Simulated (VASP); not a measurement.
# CaPb (P4/mmm) in VASP: notebook

The runs below take CaPb through single point, with PBEsol.

All numbers are computed with VASP 6.6.1; they aren't measurements. Logs are shortened: lines on timing, memory, paths and dates and some standing lists are left out, and cuts for length are marked.

### 1 The cell of the first run

Symmetry: P4/mmm, No. 123, tetragonal system. The conventional cell has a = 3.671 Å, b = 3.671 Å, c = 4.408 Å, α = 90.00°, β = 90.00°, γ = 90.00°. Ca (site symmetry 4/mmm) has 8 Pb at 3.41 Å and 6 Ca at 3.67 to 4.41 Å within 4.5 Å. Within 4.5 Å of Pb (site symmetry 4/mmm) lie 8 Ca at 3.41 Å and 6 Pb at 3.67 to 4.41 Å.

### 2 Single point, PBEsol (29.70 Å³/atom)

Input file INCAR:

```
ALGO = Fast
EDIFF = 1E-7
ENCUT = 520
GGA = PS
ISIF = 2
ISMEAR = 0
LASPH = True
LCHARG = False
LREAL = False
LWAVE = False
NBANDS = 19
NELM = 60
PREC = Accurate
SIGMA = 0.15
```

Input file KPOINTS:

```
k-points
0
Gamma
  14 14 12
```

Input file POSCAR:

```
CaPb
1.0
    3.6706691623      0.0000000000      0.0000000000
    0.0000000000      3.6706691623      0.0000000000
    0.0000000000      0.0000000000      4.4081065970
Ca Pb
1 1
Direct
    0.0000000000      0.0000000000      0.0000000000
    0.5000000000      0.5000000000      0.5000000000
```

Potentials or basis: VASP PAW PBE potentials, release 64 (Ca_sv, Pb_d).

Command:

```bash
$ cat potpaw_PBE.64/Ca_sv/POTCAR potpaw_PBE.64/Pb_d/POTCAR > POTCAR
$ mpirun -np 1 vasp_std > vasp.out
```

OUTCAR:

```text
EDIFF = 1E-7
   ENCUT = 520
   GGA = PS
   ISIF = 2
   ISMEAR = 0
   LASPH = True
   LREAL = False
   NELM = 60
   PREC = Accurate

 ion  position               nearest neighbor table
   1  0.000  0.000  0.000-   2 3.41   2 3.41   2 3.41   2 3.41   2 3.41   2 3.41   2 3.41   2 3.41

   2  0.500  0.500  0.500-   1 3.41   1 3.41   1 3.41   1 3.41   1 3.41   1 3.41   1 3.41   1 3.41

  LATTYP: Found a simple tetragonal cell.
 ALAT       =     3.6706691623
 C/A-ratio  =     1.2009000000

  Lattice vectors:

 A1 = (   3.6706691623,   0.0000000000,   0.0000000000)
 A2 = (   0.0000000000,   3.6706691623,   0.0000000000)
 A3 = (   0.0000000000,   0.0000000000,   4.4081065970)

Analysis of symmetry for initial positions (statically):
=====================================================================
 Subroutine PRICEL returns:
 Original cell was already a primitive cell.

 Routine SETGRP: Setting up the symmetry group for a
 simple tetragonal supercell.

 Subroutine GETGRP returns: Found 16 space group operations
 (whereof 16 operations were pure point group operations)
 out of a pool of 16 trial point group operations.

The static configuration has the point symmetry D_4h.

Analysis of symmetry for dynamics (positions and initial velocities):
=====================================================================
 Subroutine PRICEL returns:
 Original cell was already a primitive cell.

 Routine SETGRP: Setting up the symmetry group for a
 simple tetragonal supercell.

 Subroutine GETGRP returns: Found 16 space group operations
 (whereof 16 operations were pure point group operations)
 out of a pool of 16 trial point group operations.

The dynamic configuration has the point symmetry D_4h.

 Subroutine INISYM returns: Found 16 space group operations
 (whereof 16 operations are pure point group operations),
 and found     1 'primitive' translations

----------------------------------------------------------------------------------------

                                     Primitive cell

  volume of cell :      59.3940

  direct lattice vectors                    reciprocal lattice vectors
     3.670669162  0.000000000  0.000000000     0.272429891  0.000000000  0.000000000
     0.000000000  3.670669162  0.000000000     0.000000000  0.272429891  0.000000000
     0.000000000  0.000000000  4.408106597     0.000000000  0.000000000  0.226854768

  length of vectors
     3.670669162  3.670669162  4.408106597     0.272429891  0.272429891  0.226854768

  position of ions in fractional coordinates (direct lattice)
     0.000000000  0.000000000  0.000000000
     0.500000000  0.500000000  0.500000000

  ion indices of the primitive-cell ions
   primitive index   ion index
                 1           1
                 2           2

----------------------------------------------------------------------------------------

 KPOINTS: k-points

Automatic generation of k-mesh.
 Grid dimensions read from file:
 generate k-points for:   14   14   12

 Generating k-lattice:

  Cartesian coordinates                     Fractional coordinates (reciprocal lattice)
     0.019459278  0.000000000  0.000000000     0.071428571  0.000000000  0.000000000
     0.000000000  0.019459278  0.000000000     0.000000000  0.071428571  0.000000000
     0.000000000  0.000000000  0.018904564     0.000000000  0.000000000  0.083333333

  Length of vectors
     0.019459278  0.019459278  0.018904564

  Shift w.r.t. Gamma in fractional coordinates (k-lattice)
     0.000000000  0.000000000  0.000000000

 Subroutine IBZKPT returns following result:
 ===========================================

 Found    252 irreducible k-points:

 Following reciprocal coordinates:
            Coordinates               Weight
  0.000000  0.000000  0.000000      1.000000
  0.071429  0.000000  0.000000      4.000000
  0.142857  0.000000  0.000000      4.000000
  0.214286  0.000000  0.000000      4.000000
  0.285714  0.000000  0.000000      4.000000
  0.357143  0.000000  0.000000      4.000000
[... 16 lines left out ...]
  0.285714  0.214286  0.000000      8.000000
  0.357143  0.214286  0.000000      8.000000
 [... further k-points ...]
   k-points           NKPTS =    252   k-points in BZ     NKDIM =    252   number of bands    NBANDS=     19
   number of dos      NEDOS =    301   number of ions     NIONS =      2
   total plane-waves  NPLWV =  28224
   dimension x,y,z NGX =    28 NGY =   28 NGZ =   36
   dimension x,y,z NGXF=    56 NGYF=   56 NGZF=   72
   ions per type =               1   1
   NGX,Y,Z   is equivalent  to a cutoff of  12.68, 12.68, 13.58 a.u.
   NGXF,Y,Z  is equivalent  to a cutoff of  25.36, 25.36, 27.15 a.u.
 SYSTEM =  unknown system
   PREC   = accura    normal or accurate (medium, high low for compatibility)
   ISTART =      0    job   : 0-new  1-cont  2-samecut
   ICHARG =      2    charge: 1-file 2-atom 10-const
   ISPIN  =      1    spin polarized calculation?
[... 84 lines left out ...]
     19       9.6501      0.00000

 k-point     3 :       0.1429    0.0000    0.0000
  band No.  band energies     occupation
      1     -36.0384      2.00000
      2     -17.1155      2.00000
      3     -17.1150      2.00000
      4     -17.0827      2.00000
      5     -11.3471      2.00000
      6     -11.2404      2.00000
[... 11 lines left out ...]
     18       9.8797      0.00000
     19      10.1965      0.00000

 k-point     4 :       0.2143    0.0000    0.0000
  band No.  band energies     occupation
      1     -36.0361      2.00000
      2     -17.1478      2.00000
      3     -17.1124      2.00000
      4     -17.0802      2.00000
      5     -11.3280      2.00000
      6     -11.2227      2.00000
[... 11 lines left out ...]
     18      10.2333      0.00000
     19      10.6136      0.00000

 k-point     5 :       0.2857    0.0000    0.0000
  band No.  band energies     occupation
      1     -36.0335      2.00000
      2     -17.1833      2.00000
      3     -17.1095      2.00000
      4     -17.0775      2.00000
      5     -11.3124      2.00000
      6     -11.2337      2.00000
[... 11 lines left out ...]
     18      10.6853      0.00000
     19      10.7836      0.00000

 k-point     6 :       0.3571    0.0000    0.0000
  band No.  band energies     occupation
      1     -36.0312      2.00000
      2     -17.2151      2.00000
      3     -17.1068      2.00000
      4     -17.0750      2.00000
      5     -11.3025      2.00000
      6     -11.2436      2.00000
[... 11 lines left out ...]
     18      10.7297      0.00000
     19      11.1967      0.00000

 k-point     7 :       0.4286    0.0000    0.0000
  band No.  band energies     occupation
      1     -36.0296      2.00000
      2     -17.2369      2.00000
      3     -17.1050      2.00000
      4     -17.0733      2.00000
      5     -11.2971      2.00000
      6     -11.2505      2.00000
[... 11 lines left out ...]
     18      10.8050      0.00000
     19      11.7147      0.00000

 k-point     8 :       0.5000    0.0000    0.0000
  band No.  band energies     occupation
      1     -36.0290      2.00000
      2     -17.2447      2.00000
      3     -17.1044      2.00000
      4     -17.0727      2.00000
      5     -11.2954      2.00000
      6     -11.2529      2.00000
[... 256 lines left out ...]
 k-point    20 :       0.4286    0.1429    0.0000
  band No.  band energies     occupation
      1     -36.0275      2.00000
      2     -17.2321      2.00000
      3     -17.1012      2.00000
      4     -17.1011      2.00000
      5     -11.2654      2.00000
      6     -11.2637      2.00000
[... 11 lines left out ...]
     18      10.9262      0.00000
     19      11.2897      0.00000

 k-point    21 :       0.5000    0.1429    0.0000
  band No.  band energies     occupation
      1     -36.0269      2.00000
      2     -17.2397      2.00000
      3     -17.1005      2.00000
      4     -17.1004      2.00000
      5     -11.2680      2.00000
      6     -11.2623      2.00000
[... 11 lines left out ...]
     18      11.1650      0.00000
     19      11.4399      0.00000

 k-point    22 :       0.2143    0.2143    0.0000
  band No.  band energies     occupation
      1     -36.0317      2.00000
      2     -17.1444      2.00000
      3     -17.1372      2.00000
      4     -17.1061      2.00000
      5     -11.2675      2.00000
      6     -11.2468      2.00000
[... 11 lines left out ...]
     18      10.1909      0.00000
     19      11.8354      0.00000

 k-point    23 :       0.2857    0.2143    0.0000
  band No.  band energies     occupation
      1     -36.0291      2.00000
      2     -17.1755      2.00000
      3     -17.1365      2.00000
      4     -17.1025      2.00000
      5     -11.2604      2.00000
      6     -11.2437      2.00000
[... 11 lines left out ...]
     18      10.4037      0.00000
     19      11.7622      0.00000

 k-point    24 :       0.3571    0.2143    0.0000
  band No.  band energies     occupation
      1     -36.0269      2.00000
      2     -17.2059      2.00000
      3     -17.1331      2.00000
      4     -17.0992      2.00000
      5     -11.2726      2.00000
      6     -11.2443      2.00000
[... 11 lines left out ...]
     18      10.5550      0.00000
     19      11.4754      0.00000

 [... further k-points ...]
[... 5 lines left out ...]
  --------------------------------------------------------------------------------------
  -------------------------------------------------------------------------------------
  Total       -0.4955334     -0.4955334     -0.1540012      0.0000000      0.0000000      0.0000000
  in kB      -13.3672142    -13.3672142     -4.1542441      0.0000000      0.0000000      0.0000000
  external PRESSURE =     -10.2962242 kB  Pullay stress =       0.0000000 kB

 VOLUME and BASIS-vectors are now :
 -----------------------------------------------------------------------------
  energy-cutoff  :      520.00
  volume of cell :       59.39
      direct lattice vectors                 reciprocal lattice vectors
     3.670669162  0.000000000  0.000000000     0.272429891  0.000000000  0.000000000
     0.000000000  3.670669162  0.000000000     0.000000000  0.272429891  0.000000000
     0.000000000  0.000000000  4.408106597     0.000000000  0.000000000  0.226854768

 POSITION                                       TOTAL-FORCE (eV/Angst)
 -----------------------------------------------------------------------------------
      0.00000      0.00000      0.00000         0.000000      0.000000      0.000000
      1.83533      1.83533      2.20405         0.000000      0.000000      0.000000
 -----------------------------------------------------------------------------------
    total drift:                               -0.000000      0.000000      0.000000

  FREE ENERGIE OF THE ION-ELECTRON SYSTEM (eV)
  ---------------------------------------------------
  free  energy   TOTEN  =        -7.2572316500 eV

  energy  without entropy=       -7.2467241854  energy(sigma->0) =       -7.25197792
```

Wall time 9.1 min (1 thread of Intel Xeon Platinum 8259CL at 2.50GHz (Skylake/Cascade Lake), shared host); peak memory 0.4 GiB.

Results:

```
Free energy            : -7.2572 eV
Pressure               : -1.0 GPa
Band gap on the k mesh : zero (bands 12 and 13 overlap by 3.14 eV)
```

Levels at points of the mesh, in eV from the Fermi level:
```
           k point  band 10  band 11  band 12  band 13  band 14  band 15
(0.00, 0.00, 0.00)    -9.81     0.02     0.48     1.26     2.90     2.90
(0.50, 0.00, 0.00)    -8.25    -3.79    -0.17     1.57     2.09     3.95
(0.50, 0.50, 0.00)    -7.19    -1.81    -1.81     1.05     2.43     2.43
(0.00, 0.00, 0.50)    -9.09    -4.01     1.41     1.75     1.75     3.40
(0.50, 0.00, 0.50)    -8.04    -2.58    -1.83     0.34     3.22     3.61
(0.50, 0.50, 0.50)    -6.60    -2.06    -2.06    -1.69     3.27     3.32
```

Caveat: the PAW data sets were made with another functional, which shifts forces and pressure a little; spin-orbit coupling is left out, which moves the levels of the heavy elements.

### 3 Single point, PBEsol (29.70 Å³/atom)

Input file INCAR:

```
SYSTEM = CaPb
  ALGO = Fast
  EDIFF = 1E-6
  ENCUT = 520
  GGA = PS
  ISIF = 2
  ISMEAR = 0
  LASPH = .TRUE.
  LCHARG = .FALSE.
  LREAL = .FALSE.
  LWAVE = .FALSE.
  NBANDS = 19
  NELM = 60
  PREC = Accurate
  SIGMA = 0.15
```

Input file KPOINTS:

```
k-points
0
G
  14 14 12
  0 0 0
```

Input file POSCAR:

```
CaPb
1.0
    3.6058819669      0.0000000000      0.0000000000
    0.0000000000      3.6058819669      0.0000000000
    0.0000000000      0.0000000000      4.5679312757
Ca Pb
1 1
Direct
    0.0000000000      0.0000000000      0.0000000000
    0.5000000000      0.5000000000      0.5000000000
```

Potentials or basis: VASP PAW PBE potentials, release 64 (Ca_sv, Pb_d).

Command:

```bash
$ cat potpaw_PBE.64/Ca_sv/POTCAR potpaw_PBE.64/Pb_d/POTCAR > POTCAR
$ mpirun -np 1 vasp_std > vasp.out
```

It took 4.9 min on 1 thread of Intel Xeon Platinum 8259CL at 2.50GHz (Skylake/Cascade Lake), shared host; peak memory 0.4 GiB.

Results (log left out):

```
Free energy            : -7.2670 eV
Pressure               : -1.3 GPa
Band gap on the k mesh : zero (bands 12 and 13 overlap by 3.03 eV)
```

Stress tensor (GPa, compression positive):
```
-1.31  0.00  0.00
 0.00 -1.31  0.00
 0.00  0.00 -1.18
```

Levels at points of the mesh, in eV from the Fermi level:
```
           k point  band 8  band 9  band 10  band 11  band 12  band 13  band 14  band 15  band 16  band 17
(0.00, 0.00, 0.00)  -16.34  -16.34    -9.82    -0.38     0.19     1.28     3.27     3.27     3.77     3.89
(0.50, 0.00, 0.00)  -16.33  -16.27    -8.15    -3.76    -0.43     1.53     2.38     3.75     4.00     5.20
(0.50, 0.50, 0.00)  -16.29  -16.23    -6.95    -1.70    -1.70     1.21     2.22     2.29     2.29     2.67
(0.00, 0.00, 0.50)  -16.34  -16.34    -9.21    -4.05     1.37     2.00     2.00     3.05     4.47     6.47
(0.50, 0.00, 0.50)  -16.34  -16.26    -8.02    -2.68    -1.75     0.31     3.27     3.70     3.72     3.76
(0.50, 0.50, 0.50)  -16.26  -16.23    -6.46    -2.02    -2.02    -1.58     3.34     3.40     3.40     3.87
```

Caveat: the PAW data sets were made with another functional, which shifts forces and pressure a little; spin-orbit coupling is left out, which moves the levels of the heavy elements.

### 4 Single point, PBEsol (29.70 Å³/atom)

Input file INCAR:

```
SYSTEM = CaPb
PREC     = Accurate       ! precision mode
ENCUT    = 520            ! plane-wave cutoff, eV
EDIFF    = 1E-6           ! SCF threshold, eV
ISMEAR   = 0              ! smearing method
SIGMA    = 0.15           ! smearing width, eV
LREAL    = .False.        ! projectors in reciprocal space
LASPH    = .True.         ! aspherical terms in the spheres
NELM     = 100            ! most SCF steps
ALGO     = Fast           ! electronic algorithm
ISIF     = 2              ! what is computed and relaxed
LWAVE    = .False.        ! write WAVECAR
LCHARG   = .True.         ! write CHGCAR
GGA      = PS             ! functional
LELF     = .True.         ! ELF
LVHAR    = .True.       
NBANDS   = 19             ! bands
```

Input file KPOINTS:

```
regular mesh
0
Gamma
  14 14 12
  0 0 0
```

Input file POSCAR:

```
CaPb
1.0
    3.6381411417      0.0000000000      0.0000000000
    0.0000000000      3.6381411417      0.0000000000
    0.0000000000      0.0000000000      4.4872832842
Ca Pb
1 1
Direct
    0.0000000000      0.0000000000      0.0000000000
    0.5000000000      0.5000000000      0.5000000000
```

Command:

```bash
$ cat potpaw_PBE.64/Ca_sv/POTCAR potpaw_PBE.64/Pb_d/POTCAR > POTCAR
$ mpirun -np 1 vasp_std > vasp.out
```

Run time: 5.8 min. Hardware: 1 thread of Intel Xeon Platinum 8259CL at 2.50GHz (Skylake/Cascade Lake), shared host; peak memory 0.4 GiB.

Results (log left out):

- Free energy: -7.2633 eV
- Pressure: -1.2 GPa
- Band gap on the k mesh: zero (bands 12 and 13 overlap by 3.10 eV)

Stress tensor (GPa, compression positive):
```
-1.44  0.00  0.00
 0.00 -1.44  0.00
 0.00  0.00 -0.58
```

Levels at points of the mesh, in eV from the Fermi level:
```
           k point  band 10  band 11  band 12  band 13  band 14  band 15
(0.00, 0.00, 0.00)    -9.79    -0.16     0.36     1.30     3.10     3.10
(0.50, 0.00, 0.00)    -8.18    -3.75    -0.28     1.58     2.26     3.95
(0.50, 0.50, 0.00)    -7.04    -1.73    -1.73     1.15     2.38     2.38
(0.00, 0.00, 0.50)    -9.13    -4.01     1.41     1.90     1.90     3.25
(0.50, 0.00, 0.50)    -8.01    -2.61    -1.77     0.35     3.27     3.71
(0.50, 0.50, 0.50)    -6.51    -2.02    -2.02    -1.61     3.33     3.38
```

Caveat: the PAW data sets were made with another functional, which shifts forces and pressure a little; spin-orbit coupling is left out, which moves the levels of the heavy elements.

### 5 Single point, PBEsol (29.70 Å³/atom)

Input file INCAR:

```
PREC     = Accurate       # precision mode
ENCUT    = 520            # plane-wave cutoff, eV
EDIFF    = 1E-7           # SCF threshold, eV
ISMEAR   = 0              # smearing method
SIGMA    = 0.15           # smearing width, eV
LREAL    = False          # projectors in reciprocal space
LASPH    = True           # aspherical terms in the spheres
NELM     = 60             # most SCF steps
ALGO     = Fast           # electronic algorithm
ISIF     = 2              # what is computed and relaxed
LWAVE    = False          # write WAVECAR
LCHARG   = False          # write CHGCAR
GGA      = PS             # functional
NBANDS   = 19             # bands
```

Input file KPOINTS:

```
Automatic mesh
0
Gamma
  14 14 12
```

Input file POSCAR:

```
CaPb
1.0
    3.5107469457      0.0000000000      0.0000000000
    0.0000000000      3.5107469457      0.0000000000
    0.0000000000      0.0000000000      4.8188512577
Ca Pb
1 1
Direct
    0.0000000000      0.0000000000      0.0000000000
    0.5000000000      0.5000000000      0.5000000000
```

Command:

```bash
$ cat potpaw_PBE.64/Ca_sv/POTCAR potpaw_PBE.64/Pb_d/POTCAR > POTCAR
$ mpirun -np 1 vasp_std > vasp.out
```

Run time: 6.6 min. Hardware: 1 thread of Intel Xeon Platinum 8259CL at 2.50GHz (Skylake/Cascade Lake), shared host; peak memory 0.4 GiB.

Results (log left out):

```
Free energy            : -7.2332 eV
Pressure               : -1.4 GPa
Band gap on the k mesh : zero (bands 12 and 13 overlap by 2.83 eV)
```

Stress tensor (GPa, compression positive):
```
-0.20  0.00  0.00
 0.00 -0.20  0.00
 0.00  0.00 -3.92
```

Levels at points of the mesh, in eV from the Fermi level:
```tsv
k point	band 9	band 10	band 11	band 12	band 13	band 14	band 15	band 16
(0.00, 0.00, 0.00)	-16.42	-10.02	-1.08	-0.44	1.12	3.68	3.68	3.77
(0.50, 0.00, 0.00)	-16.35	-8.17	-3.85	-0.90	1.28	2.59	3.10	3.94
(0.50, 0.50, 0.00)	-16.29	-6.73	-1.69	-1.69	1.30	1.57	1.95	1.95
(0.00, 0.00, 0.50)	-16.42	-9.53	-4.27	1.16	2.25	2.25	2.36	4.48
(0.50, 0.00, 0.50)	-16.34	-8.11	-2.95	-1.78	0.09	3.19	3.22	3.34
(0.50, 0.50, 0.50)	-16.29	-6.35	-2.06	-2.06	-1.59	3.33	3.39	3.39
```

Caveat: the PAW data sets were made with another functional, which shifts forces and pressure a little; spin-orbit coupling is left out, which moves the levels of the heavy elements.

### 6 Summary

| cell | further INCAR settings | gap on the mesh (eV) | pressure (GPa) |
| --- | --- | --- | --- |
| a = 3.671, b = 3.671, c = 4.408 Å, 2 atoms | ALGO = Fast; EDIFF = 1e-07; NBANDS = 19 | none | -1.0 |
| a = 3.606, b = 3.606, c = 4.568 Å, 2 atoms | ALGO = Fast; EDIFF = 1e-06; NBANDS = 19 | none | -1.3 |
| a = 3.638, b = 3.638, c = 4.487 Å, 2 atoms | ALGO = Fast; EDIFF = 1e-06; NBANDS = 19 | none | -1.2 |
| a = 3.511, b = 3.511, c = 4.819 Å, 2 atoms | ALGO = Fast; EDIFF = 1e-07; NBANDS = 19 | none | -1.4 |

Alike in all rows: task single point; level PBEsol; potentials or basis VASP PAW PBE potentials, release 64 (Ca_sv, Pb_d); no spin polarisation; k mesh 14 × 14 × 12; cutoff (eV) 520; smearing gaussian 0.15 eV.

Caveats: the PAW data sets were made with another functional, which shifts forces and pressure a little; spin-orbit coupling is left out, which moves the levels of the heavy elements.

Total energies depend on the potentials used, so only differences within one code and one set of settings carry meaning.
